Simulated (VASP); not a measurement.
# LaNiC2 (Amm2) in VASP: single point with PBEsol

Aim: the single point of LaNiC2 with PBEsol.

All numbers are computed with VASP 6.6.1; they aren't measurements. Logs are shortened: lines on timing, memory, paths and dates and some standing lists are left out, and cuts for length are marked.

### Step 1. The structure

It takes space group Amm2 (No. 38, orthorhombic). Conventional cell: a = 3.997 Å, b = 4.539 Å, c = 6.119 Å, α = 90.00°, β = 90.00°, γ = 90.00°. La (site symmetry mm2) is surrounded by 8 C at 2.80 to 2.83 Å and 6 Ni at 3.10 to 3.11 Å. Ni (site symmetry mm2) is surrounded by 4 C at 1.97 to 2.02 Å. C (site symmetry m) is surrounded by 1 C at 1.36 Å.

The cell is a database's computed one.

### Step 2. Single point, PBEsol

The input, INCAR:

```
SYSTEM = LaNiC2
ALGO = Normal ; EDIFF = 1E-6
ENCUT = 520 ; GGA = PS
ISIF = 2 ; ISMEAR = 0
LASPH = .TRUE. ; LCHARG = .FALSE.
LREAL = .FALSE. ; LWAVE = .FALSE.
NBANDS = 22 ; NELM = 100
PREC = Accurate ; SIGMA = 0.1
```

The input, KPOINTS:

```
k-points
0
G
  4 6 6
  0 0 0
```

The input, POSCAR:

```
LaNiC2
1.0
    3.9968026200      0.0000000000      0.0000000000
    0.0000000000      2.2694031300      3.0597332000
    0.0000000000     -2.2694031300      3.0597332000
La Ni C
1 1 2
Direct
    0.0000000000      0.0005396900      0.0005396900
    0.5000000000      0.6115784400      0.6115784400
    0.5000000000      0.4510784200      0.1518024500
    0.5000000000      0.1518024500      0.4510784200
```

Potentials or basis: VASP PAW PBE potentials, release 64 (La, Ni, C).

Run with:

```console
$ cat potpaw_PBE.64/La/POTCAR potpaw_PBE.64/Ni/POTCAR potpaw_PBE.64/C/POTCAR > POTCAR
$ mpirun -np 1 vasp_std > vasp.out
```

OUTCAR:

```text
SYSTEM = LaNiC2
   EDIFF = 1E-6
   ENCUT = 520
   GGA = PS
   ISIF = 2
   ISMEAR = 0
   LASPH = .TRUE.
   LREAL = .FALSE.
   NELM = 100
   PREC = Accurate

 ion  position               nearest neighbor table
   1  0.000  0.001  0.001-   3 2.80   4 2.80   3 2.80   4 2.80   4 2.83   3 2.83   4 2.83   3 2.83
                             2 3.10   2 3.10   2 3.10   2 3.10   2 3.11   2 3.11
   2  0.500  0.612  0.612-   4 1.97   3 1.97   3 2.02   4 2.02   1 3.10   1 3.10   1 3.10   1 3.10
                             1 3.11   1 3.11
   3  0.500  0.451  0.152-   4 1.36   2 1.97   2 2.02   1 2.80   1 2.80   1 2.83   1 2.83
   4  0.500  0.152  0.451-   3 1.36   2 1.97   2 2.02   1 2.80   1 2.80   1 2.83   1 2.83

  LATTYP: Found a base centered orthorhombic cell.
 ALAT       =     4.5388062600
 B/A-ratio  =     1.3482545959
 C/A-ratio  =     0.8805845394

  Lattice vectors:

 A1 = (   0.0000000000,   2.2694031300,  -3.0597332000)
 A2 = (   0.0000000000,   2.2694031300,   3.0597332000)
 A3 = (   3.9968026200,   0.0000000000,   0.0000000000)

Analysis of symmetry for initial positions (statically):
=====================================================================
 Subroutine PRICEL returns:
 Original cell was already a primitive cell.

 Routine SETGRP: Setting up the symmetry group for a
 base centered orthorhombic supercell.

 Subroutine GETGRP returns: Found  4 space group operations
 (whereof  4 operations were pure point group operations)
 out of a pool of  8 trial point group operations.

The static configuration has the point symmetry C_2v.

Analysis of symmetry for dynamics (positions and initial velocities):
=====================================================================
 Subroutine PRICEL returns:
 Original cell was already a primitive cell.

 Routine SETGRP: Setting up the symmetry group for a
 base centered orthorhombic supercell.

 Subroutine GETGRP returns: Found  4 space group operations
 (whereof  4 operations were pure point group operations)
 out of a pool of  8 trial point group operations.

The dynamic configuration has the point symmetry C_2v.

 Subroutine INISYM returns: Found  4 space group operations
 (whereof  4 operations are pure point group operations),
 and found     1 'primitive' translations

----------------------------------------------------------------------------------------

                                     Primitive cell

  volume of cell :      55.5057

  direct lattice vectors                    reciprocal lattice vectors
     3.996802620  0.000000000  0.000000000     0.250199996  0.000000000  0.000000000
     0.000000000  2.269403130  3.059733200     0.000000000  0.220322248  0.163412941
     0.000000000 -2.269403130  3.059733200     0.000000000 -0.220322248  0.163412941

  length of vectors
     3.996802620  3.809482619  3.809482619     0.250199996  0.274309464  0.274309464

  position of ions in fractional coordinates (direct lattice)
     0.000000000  0.000539690  0.000539690
     0.500000000  0.611578440  0.611578440
     0.500000000  0.451078420  0.151802450
     0.500000000  0.151802450  0.451078420

  ion indices of the primitive-cell ions
   primitive index   ion index
                 1           1
                 2           2
                 3           3
                 4           4

----------------------------------------------------------------------------------------

 KPOINTS: k-points

Automatic generation of k-mesh.
 Grid dimensions read from file:
 generate k-points for:    4    6    6

 Generating k-lattice:

  Cartesian coordinates                     Fractional coordinates (reciprocal lattice)
     0.062549999  0.000000000  0.000000000     0.250000000  0.000000000  0.000000000
     0.000000000  0.036720375  0.027235490     0.000000000  0.166666667  0.000000000
     0.000000000 -0.036720375  0.027235490     0.000000000  0.000000000  0.166666667

  Length of vectors
     0.062549999  0.045718244  0.045718244

  Shift w.r.t. Gamma in fractional coordinates (k-lattice)
     0.000000000  0.000000000  0.000000000

 Subroutine IBZKPT returns following result:
 ===========================================

 Found     39 irreducible k-points:

 Following reciprocal coordinates:
            Coordinates               Weight
  0.000000  0.000000  0.000000      1.000000
  0.250000  0.000000  0.000000      2.000000
  0.500000  0.000000  0.000000      1.000000
  0.000000  0.166667  0.000000      4.000000
  0.250000  0.166667  0.000000      8.000000
  0.500000  0.166667  0.000000      4.000000
[... 16 lines left out ...]
  0.250000 -0.333333  0.166667      8.000000
  0.500000 -0.333333  0.166667      4.000000
 [... further k-points ...]
   k-points           NKPTS =     39   k-points in BZ     NKDIM =     39   number of bands    NBANDS=     22
   number of dos      NEDOS =    301   number of ions     NIONS =      4
   total plane-waves  NPLWV =  23520
   dimension x,y,z NGX =    30 NGY =   28 NGZ =   28
   dimension x,y,z NGXF=    60 NGYF=   56 NGZF=   56
   ions per type =               1   1   2
   NGX,Y,Z   is equivalent  to a cutoff of  12.48, 12.22, 12.22 a.u.
   NGXF,Y,Z  is equivalent  to a cutoff of  24.96, 24.44, 24.44 a.u.
 SYSTEM =  LaNiC2
   PREC   = accura    normal or accurate (medium, high low for compatibility)
   ISTART =      0    job   : 0-new  1-cont  2-samecut
   ICHARG =      2    charge: 1-file 2-atom 10-const
   ISPIN  =      1    spin polarized calculation?
   LNONCOLLINEAR =      F non collinear calculations
   LSORBIT =      F    spin-orbit coupling
   LASPH  =      T    aspherical Exc in radial PAW
   ENCUT  =  520.0 eV  38.22 Ry    6.18 a.u.   7.43  7.08  7.08*2*pi/ulx,y,z
   NELM   =    100;   NELMIN=  2; NELMDL= -5     # of ELM steps
   EDIFF  = 0.1E-05   stopping-criterion for ELM
   LREAL  =      F    real-space projection
   EDIFFG = 0.1E-04   stopping-criterion for IOM
   NSW    =      0    number of steps for IOM
   IBRION =     -1    ionic relax: 0-MD 1-quasi-New 2-CG
   NFREE  =      0    steps in history (QN), initial steepest desc. (CG)
   ISIF   =      2    stress and relaxation
   ISYM   =      2    0-nonsym 1-usesym 2-fastsym
   POTIM  = 0.5000    time-step for ionic-motion
   TEBEG  =    0.0;   TEEND  =   0.0 temperature during run
   PSTRESS=    0.0 pullay stress
   NELECT =      29.0000    total number of electrons
   NUPDOWN=      -1.0000    fix difference up-down
   EMIN   =  10.00;   EMAX   =-10.00  energy-range for DOS
   EFERMI =   0.00;   METHOD = LEGACY
   ISMEAR =     0;   SIGMA  =   0.10  broadening in eV -4-tet -1-fermi 0-gaus
   EFERMI_NEDOS =   21; number of points for ismear=-14 and -15
   IALGO  =     38    algorithm
   IMIX   =      4    mixing-type and parameters
     AMIX     =   0.40;   BMIX     =  1.00
     AMIX_MAG =   1.60;   BMIX_MAG =  1.00
  volume/ion in A,a.u.               =      13.88        93.64
  Fermi-wavevector in a.u.,A,eV,Ry     =   1.318545  2.491688 23.654547  1.738560
  Thomas-Fermi vector in A             =   2.448507
   LORBIT       =      0    0 simple, 1 ext, 2 COOP (PROOUT), +10 PAW based schemes
   GGA     = PS    functional components
   LHFCALC =     F    Hartree Fock is set to
   AEXX    =    0.0000 exact exchange contribution
   IVDW    =     0    specifies the selected vdW correction
   LEPSILON=     F    determine dielectric tensor
   LRPA    =     F    only Hartree local field effects (RPA)
 non-spin polarized calculation
 Gauss-broadening in eV      SIGMA  =   0.10
  energy-cutoff  :      520.00
  volume of cell :       55.51
 maximum number of plane-waves:      1517
 NGX is ok and might be reduce to    30
   NGX = 15   NGY = 15   NGZ = 15

 number of electron      28.9999996 magnetization

 Free energy of the ion-electron system (eV)
  ---------------------------------------------------
  ext. energy  EPLUGINS =         0.00000000
  ---------------------------------------------------
  free energy    TOTEN  =       -31.92791701 eV

  energy without entropy =      -31.91867064  energy(sigma->0) =      -31.92329382

 E-fermi :   9.0618     XC(G=0): -11.4993

 val. band max:        9.0483464052   @ k =   0.2500   0.5000   0.1667
 cond. band min:       9.0813619391   @ k =   0.5000   0.0000   0.0000
 fundamental gap:      0.0330155339
 Fermi energy:         9.0618074250

 k-point     1 :       0.0000    0.0000    0.0000
  band No.  band energies     occupation
      1     -23.3567      2.00000
      2      -7.1260      2.00000
      3      -6.9972      2.00000
      4      -6.8955      2.00000
      5      -6.0764      2.00000
      6       1.2652      2.00000
[... 14 lines left out ...]
     21      11.7735      0.00000
     22      11.8639      0.00000

 k-point     2 :       0.2500    0.0000    0.0000
  band No.  band energies     occupation
      1     -23.3331      2.00000
      2      -8.1299      2.00000
      3      -6.8545      2.00000
      4      -6.7556      2.00000
      5      -5.2577      2.00000
      6       1.3293      2.00000
[... 14 lines left out ...]
     21      11.7691      0.00000
     22      11.8863      0.00000

 k-point     3 :       0.5000    0.0000    0.0000
  band No.  band energies     occupation
      1     -23.3092      2.00000
      2      -8.6510      2.00000
      3      -6.8126      2.00000
      4      -6.6732      2.00000
      5      -4.7620      2.00000
      6       1.3932      2.00000
[... 14 lines left out ...]
     21      11.7567      0.00000
     22      11.8279      0.00000
[... 476 lines left out ...]
 k-point    23 :       0.2500   -0.3333    0.1667
  band No.  band energies     occupation
      1     -23.2639      2.00000
      2      -7.8504      2.00000
      3      -7.4016      2.00000
      4      -7.0532      2.00000
      5      -5.2869      2.00000
      6       0.7500      2.00000
[... 14 lines left out ...]
     21      11.7184      0.00000
     22      11.8095      0.00000

 k-point    24 :       0.5000   -0.3333    0.1667
  band No.  band energies     occupation
      1     -23.2432      2.00000
      2      -8.0116      2.00000
      3      -7.3798      2.00000
      4      -6.9611      2.00000
      5      -5.5115      2.00000
      6       0.7262      2.00000
[... 14 lines left out ...]
     21      11.6849      0.00000
     22      11.7012      0.00000

 [... further k-points ...]

------------------------ aborting loop because EDIFF is reached ----------------------------------------

  FORCE on cell =-STRESS in cart. coord.  units (eV):
  Direction    XX          YY          ZZ          XY          YZ          ZX
  --------------------------------------------------------------------------------------
  -------------------------------------------------------------------------------------
  Total       -1.3354159     -0.6962273     -1.4008725      0.0000000      0.0000000      0.0000000
  in kB      -38.5468794    -20.0966523    -40.4362873      0.0000000      0.0000000      0.0000000
  external PRESSURE =     -33.0266063 kB  Pullay stress =       0.0000000 kB

 VOLUME and BASIS-vectors are now :
 -----------------------------------------------------------------------------
  energy-cutoff  :      520.00
  volume of cell :       55.51
      direct lattice vectors                 reciprocal lattice vectors
     3.996802620  0.000000000  0.000000000     0.250199996  0.000000000  0.000000000
     0.000000000  2.269403130  3.059733200     0.000000000  0.220322248  0.163412941
     0.000000000 -2.269403130  3.059733200     0.000000000 -0.220322248  0.163412941

 POSITION                                       TOTAL-FORCE (eV/Angst)
 -----------------------------------------------------------------------------------
      0.00000      0.00000      0.00330         0.000000      0.000000     -0.043585
      1.99840      0.00000      3.74253         0.000000      0.000000      0.119518
      1.99840      0.67918      1.84465         0.000000      0.335102     -0.037967
      1.99840     -0.67918      1.84465         0.000000     -0.335102     -0.037967
 -----------------------------------------------------------------------------------
    total drift:                                0.000000     -0.000001     -0.000589

  FREE ENERGIE OF THE ION-ELECTRON SYSTEM (eV)
  ---------------------------------------------------
  free  energy   TOTEN  =       -31.9279170099 eV

  energy  without entropy=      -31.9186706352  energy(sigma->0) =      -31.92329382
```

It took 45 s on 1 thread of Intel Xeon Platinum 8488C (Sapphire Rapids), shared host; peak memory 0.21 GiB.

What came out:

```yaml
Free_energy: -31.9279 eV
Pressure: -3.3 GPa
Largest_force: 0.337 eV/Å
Band_gap_on_the_k_mesh: none (metal or under the smearing width)
```

Forces in eV/Å, atoms in the order of the input:
```
La   0.000  0.000 -0.044
Ni   0.000  0.000  0.120
C    0.000  0.335 -0.038
C    0.000 -0.335 -0.038
```

Stress tensor (GPa, compression positive):
```
-3.85  0.00  0.00
 0.00 -2.01  0.00
 0.00  0.00 -4.04
```

Levels at points of the mesh, in eV from the Fermi level:
| k point | band 11 | band 12 | band 13 | band 14 | band 15 | band 16 | band 17 | band 18 |
| --- | --- | --- | --- | --- | --- | --- | --- | --- |
| (0.00, 0.00, 0.00) | -2.59 | -2.24 | -1.68 | -0.99 | 0.29 | 0.51 | 0.97 | 2.13 |
| (0.50, 0.00, 0.00) | -2.46 | -2.19 | -1.94 | -0.76 | -0.51 | 0.02 | 0.94 | 2.22 |
| (0.00, 0.50, 0.00) | -2.53 | -2.50 | -2.00 | -1.32 | 0.11 | 0.73 | 2.19 | 2.29 |
| (0.50, 0.50, 0.00) | -2.44 | -2.06 | -1.74 | -1.34 | -0.59 | 1.70 | 1.92 | 2.41 |
| (0.00, 0.50, 0.50) | -3.25 | -3.01 | -2.08 | -1.20 | 1.25 | 1.29 | 1.85 | 2.25 |
| (0.50, 0.50, 0.50) | -2.60 | -2.07 | -1.97 | -1.58 | -0.20 | 1.80 | 2.32 | 2.41 |

Caveat: the k mesh is coarse (spacing up to 0.39 Å⁻¹), so the values aren't converged; the PAW data sets were made with another functional, which shifts forces and pressure a little. The run has no spin-orbit coupling, so splittings on La are missing.
